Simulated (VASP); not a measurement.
# A slab model of the (1 1 0) face of BiTe, part 2 of 2

Aim: model the (1 1 0) face of BiTe by a slab and find how far its highest filled level lies below the vacuum. The start is a cell from a database of measured crystal structures.

VASP 6.6.1; PBE; plane waves and PAW (Bi, Te).

So far. Step 3 (Surface relaxation): The run ended after 13 ionic steps, 0.142 eV below its first step, once the forces on the free atoms met EDIFFG = -0.03. Step 4 (Potential and states of the slab): The vacuum level lies 4.14 eV above the Fermi level at the upper face; the two faces differ by 0.15 eV, the step that the slab's dipole of -0.025 e·Å makes.

### Step 5. The slab in a field, field -0.1 (continued)

Force by atom:

| atom | x (eV/Å) | y (eV/Å) | z (eV/Å) | size |
| --- | --- | --- | --- | --- |
| Bi1 | 0.000 | 0.000 | 0.297 | 0.297 |
| Bi2 | 0.000 | 0.000 | -0.622 | 0.622 |
| Bi3 | 0.000 | 0.000 | -0.018 | 0.018 |
| Bi4 | 0.000 | 0.000 | 0.007 | 0.007 |
| Bi5 | 0.000 | 0.000 | -0.004 | 0.004 |
| Te6 | 0.000 | 0.000 | 0.597 | 0.597 |
| Te7 | 0.000 | 0.000 | -0.268 | 0.268 |
| Te8 | 0.000 | 0.000 | -0.005 | 0.005 |
| Te9 | 0.000 | 0.000 | 0.011 | 0.011 |
| Te10 | 0.000 | 0.000 | 0.004 | 0.004 |

Energy at zero smearing: -34.79044 eV.

### Step 6. The slab in a field, field 0.1

The input, INCAR:

```
SYSTEM = BiTe
PREC = Normal
ENCUT = 300
EDIFF = 1E-06
NELM = 120
ISMEAR = 0
SIGMA = 0.05
LREAL = .FALSE.
ALGO = Fast
GGA = PE
LORBIT = 11
LWAVE = .FALSE.
LCHARG = .FALSE.
KPAR = 2
IDIPOL = 3
LDIPOL = .TRUE.
DIPOL = 0.5 0.5 0.502
EFIELD = 0.1
LVHAR = .TRUE.
```

The input, POSCAR:

```
BiTe
1.0
    4.5749808743      0.0000000000      0.0000000000
    0.0000000000      6.4700000000      0.0000000000
    0.0000000000      0.0000000000     24.1499617486
Bi Te
5 5
Direct
    0.5000000000      0.5000000000      0.3105595000
    0.0000000000      0.0000000000      0.4052797500
    0.5000000000      0.5000000000      0.5026334615
    0.0000000000      0.0000000000      0.6017896396
    0.5000000000      0.5000000000      0.6923484857
    0.5000000000      0.0000000000      0.3105595000
    0.0000000000      0.5000000000      0.4052797500
    0.5000000000      0.0000000000      0.5002846729
    0.0000000000      0.5000000000      0.6026752973
    0.5000000000      0.0000000000      0.6859292029
```

The input, KPOINTS:

```
Automatic mesh
0
Gamma
6 4 1
0 0 0
```

PAW data sets: Bi and Te (PBE family, release 64).

Run with:

```bash
$ mpirun -np 2 vasp_std
```

It took 82 s on 2 MPI ranks of Intel Xeon 6975P-C (Granite Rapids), shared host; peak memory 0.59 GiB.

This step gave:

```
electronic cycles   : 39
free energy (TOTEN) : -34.79 eV
Fermi energy        : 0.6227 eV
dipole moment       : 0, 0, 0.1749 e·Å
```

The planar average of the electrostatic potential oscillates, so the rows of the table below give means over windows of 2.35 Å about each position, cut where the curve ends. Its maxima inside the range that stand out by 2 % of the span (Å: eV): 0.4: 4.85, 8.6: -0.0278, 11.0: 0.105, 13.3: 0.603, 15.5: -1.58, 19.5: 3.98. Its minima: 7.5: -11.2, 9.8: -11.6, 12.1: -11.3, 14.5: -11.7, 16.7: -11.4, 23.7: 3.60.

Zero at the Fermi level. The planar average of the electrostatic potential by height; means over each step:

| height (Å) | planar average of the electrostatic potential (eV) |
| --- | --- |
| 1.18 | 4.73 |
| 3.53 | 4.54 |
| 5.88 | 2.10 |
| 8.23 | -5.89 |
| 10.58 | -5.95 |
| 12.93 | -5.28 |
| 15.28 | -7.30 |
| 17.63 | -2.06 |
| 19.98 | 3.94 |
| 22.33 | 3.73 |

Force by atom:

| atom | x (eV/Å) | y (eV/Å) | z (eV/Å) | size |
| --- | --- | --- | --- | --- |
| Bi1 | 0.000 | 0.000 | 0.307 | 0.307 |
| Bi2 | 0.000 | 0.000 | -0.638 | 0.638 |
| Bi3 | 0.000 | 0.000 | 0.013 | 0.013 |
| Bi4 | 0.000 | 0.000 | -0.004 | 0.004 |
| Bi5 | 0.000 | 0.000 | 0.007 | 0.007 |
| Te6 | 0.000 | 0.000 | 0.609 | 0.609 |
| Te7 | 0.000 | 0.000 | -0.291 | 0.291 |
| Te8 | 0.000 | 0.000 | -0.003 | 0.003 |
| Te9 | 0.000 | 0.000 | -0.013 | 0.013 |
| Te10 | 0.000 | 0.000 | 0.013 | 0.013 |

Energy at zero smearing: -34.78543 eV.

### Step 7. The slab in a field, field 0.2

INCAR, as its differences from that of step 6:

```diff
@@ -17,3 +17,3 @@
 DIPOL = 0.5 0.5 0.502
-EFIELD = 0.1
+EFIELD = 0.2
 LVHAR = .TRUE.
```

POSCAR is that of step 6.

KPOINTS is that of step 6.

Run with:

```bash
$ mpirun -np 2 vasp_std
```

Wall time 1.8 min (2 MPI ranks); peak memory 0.6 GiB.

Energy at zero smearing: -34.81292 eV.

### Step 8. Side by side

Times are for 2 MPI ranks of Intel Xeon 6975P-C (Granite Rapids), shared host. Results by setting:

| no. | field | electronic cycles | time | memory (GiB) |
| --- | --- | --- | --- | --- |
| 1 | -0.1 | 38 | 86 s | 0.59 |
| 2 | 0.1 | 39 | 82 s | 0.59 |
| 3 | 0.2 | 54 | 1.8 min | 0.6 |

The planar average of the electrostatic potential (-0.1) oscillates, so the rows of the table below give means over windows of 2.35 Å about each position, cut where the curve ends. Its maxima inside the range that stand out by 2 % of the span (Å: eV): 4.8: 4.13, 8.6: -0.0249, 11.0: 0.107, 13.3: 0.600, 15.5: -1.59. Its minima: 0.4: 3.74, 7.5: -11.2, 9.8: -11.6, 12.1: -11.3, 14.5: -11.7, 16.7: -11.4.

The runs together. Table of planar average of the electrostatic potential by height; means over each step:

| height (Å) | -0.1 (eV) | 0.1 (eV) | 0.2 (eV) |
| --- | --- | --- | --- |
| 1.18 | 3.85 | 4.73 | 5.18 |
| 3.53 | 4.05 | 4.54 | 4.79 |
| 5.88 | 2.00 | 2.10 | 2.15 |
| 8.23 | -5.89 | -5.89 | -5.89 |
| 10.58 | -5.95 | -5.95 | -5.95 |
| 12.93 | -5.28 | -5.28 | -5.28 |
| 15.28 | -7.30 | -7.30 | -7.29 |
| 17.63 | -2.02 | -2.06 | -2.07 |
| 19.98 | 4.29 | 3.94 | 3.76 |
| 22.33 | 4.56 | 3.73 | 3.33 |

### Step 9. Putting the energies together

This step: slab, PBE; plane waves and PAW (VASP 6.6.1).

This step runs nothing: it gathers the runs above.

This step gave:

```
surface energy, as cut                           : 0.3221 J/m²
relaxation gain                                  : 0.07697 J/m²
surface energy, relaxed                          : 0.2451 J/m²
polarisability per area of the slab or monolayer : 0.9734 Å
```

VASP counts both for electrons: a positive EFIELD is a field along -c, and a positive dipole, in electrons times A, points along -c. Field, by row:

| EFIELD (eV/Å) | dipole along z (e Å) | energy change (eV) |
| --- | --- | --- |
| -0.1 | -0.2251 | -0.01251 |
| 0 | -0.02514 | 0 |
| 0.1 | 0.1749 | -0.00749 |
| 0.2 | 0.3752 | -0.03498 |

The surface energy as cut is the slab's energy at the first step, less 10 times the bulk energy an atom (-3.5826 eV), over twice the area of 29.60 Å².

The polarisability is the slope of the dipole against the field, as a volume for each unit of area.

### Step 10. What came out

| Property | Result |
| --- | --- |
| surface energy, relaxed | 0.245 J/m² |
| surface energy, as cut | 0.322 J/m² |
| work function of the slab | 4.14 eV |
| polarisability per area of the slab or monolayer | 0.973 Å |

**Reading.** The work function is 4.14 eV at the upper face and 4.30 eV at the lower, which was held as cut. The surface costs 0.25 J/m²; for a metal this figure can move by about 0.1 J/m² with the k mesh. Relaxing the upper layers lowers the surface energy from 0.32 to 0.25 J/m². The value as cut is the mean over both faces, and the gain of the relaxation is booked to the faces that were free. The atom that ends on top (Bi) moved outwards by 0.07 Å. Spin-orbit coupling is left out, which matters for the heavy elements here. The cell in the plane was kept as given and was not relaxed here.

[Lines on the potential files, build, host, timing and source positions are cut from VASP's logs without a mark.]

[Logs are printed without paths, hosts, clocks, repeated set-up lines and the standing remarks that a program may print on its own settings, such as how far it seeks lower states.]

[Hosts, paths, dates, database ids (printed as entryN), source tags and the programs' standing remarks are cut or masked in the printed files.]

[In band tables of VASP the shares of atoms and orbitals are scaled to a sum of 1 inside the atoms' spheres.]

[Runs that stopped without an error message from VASP are left out.]
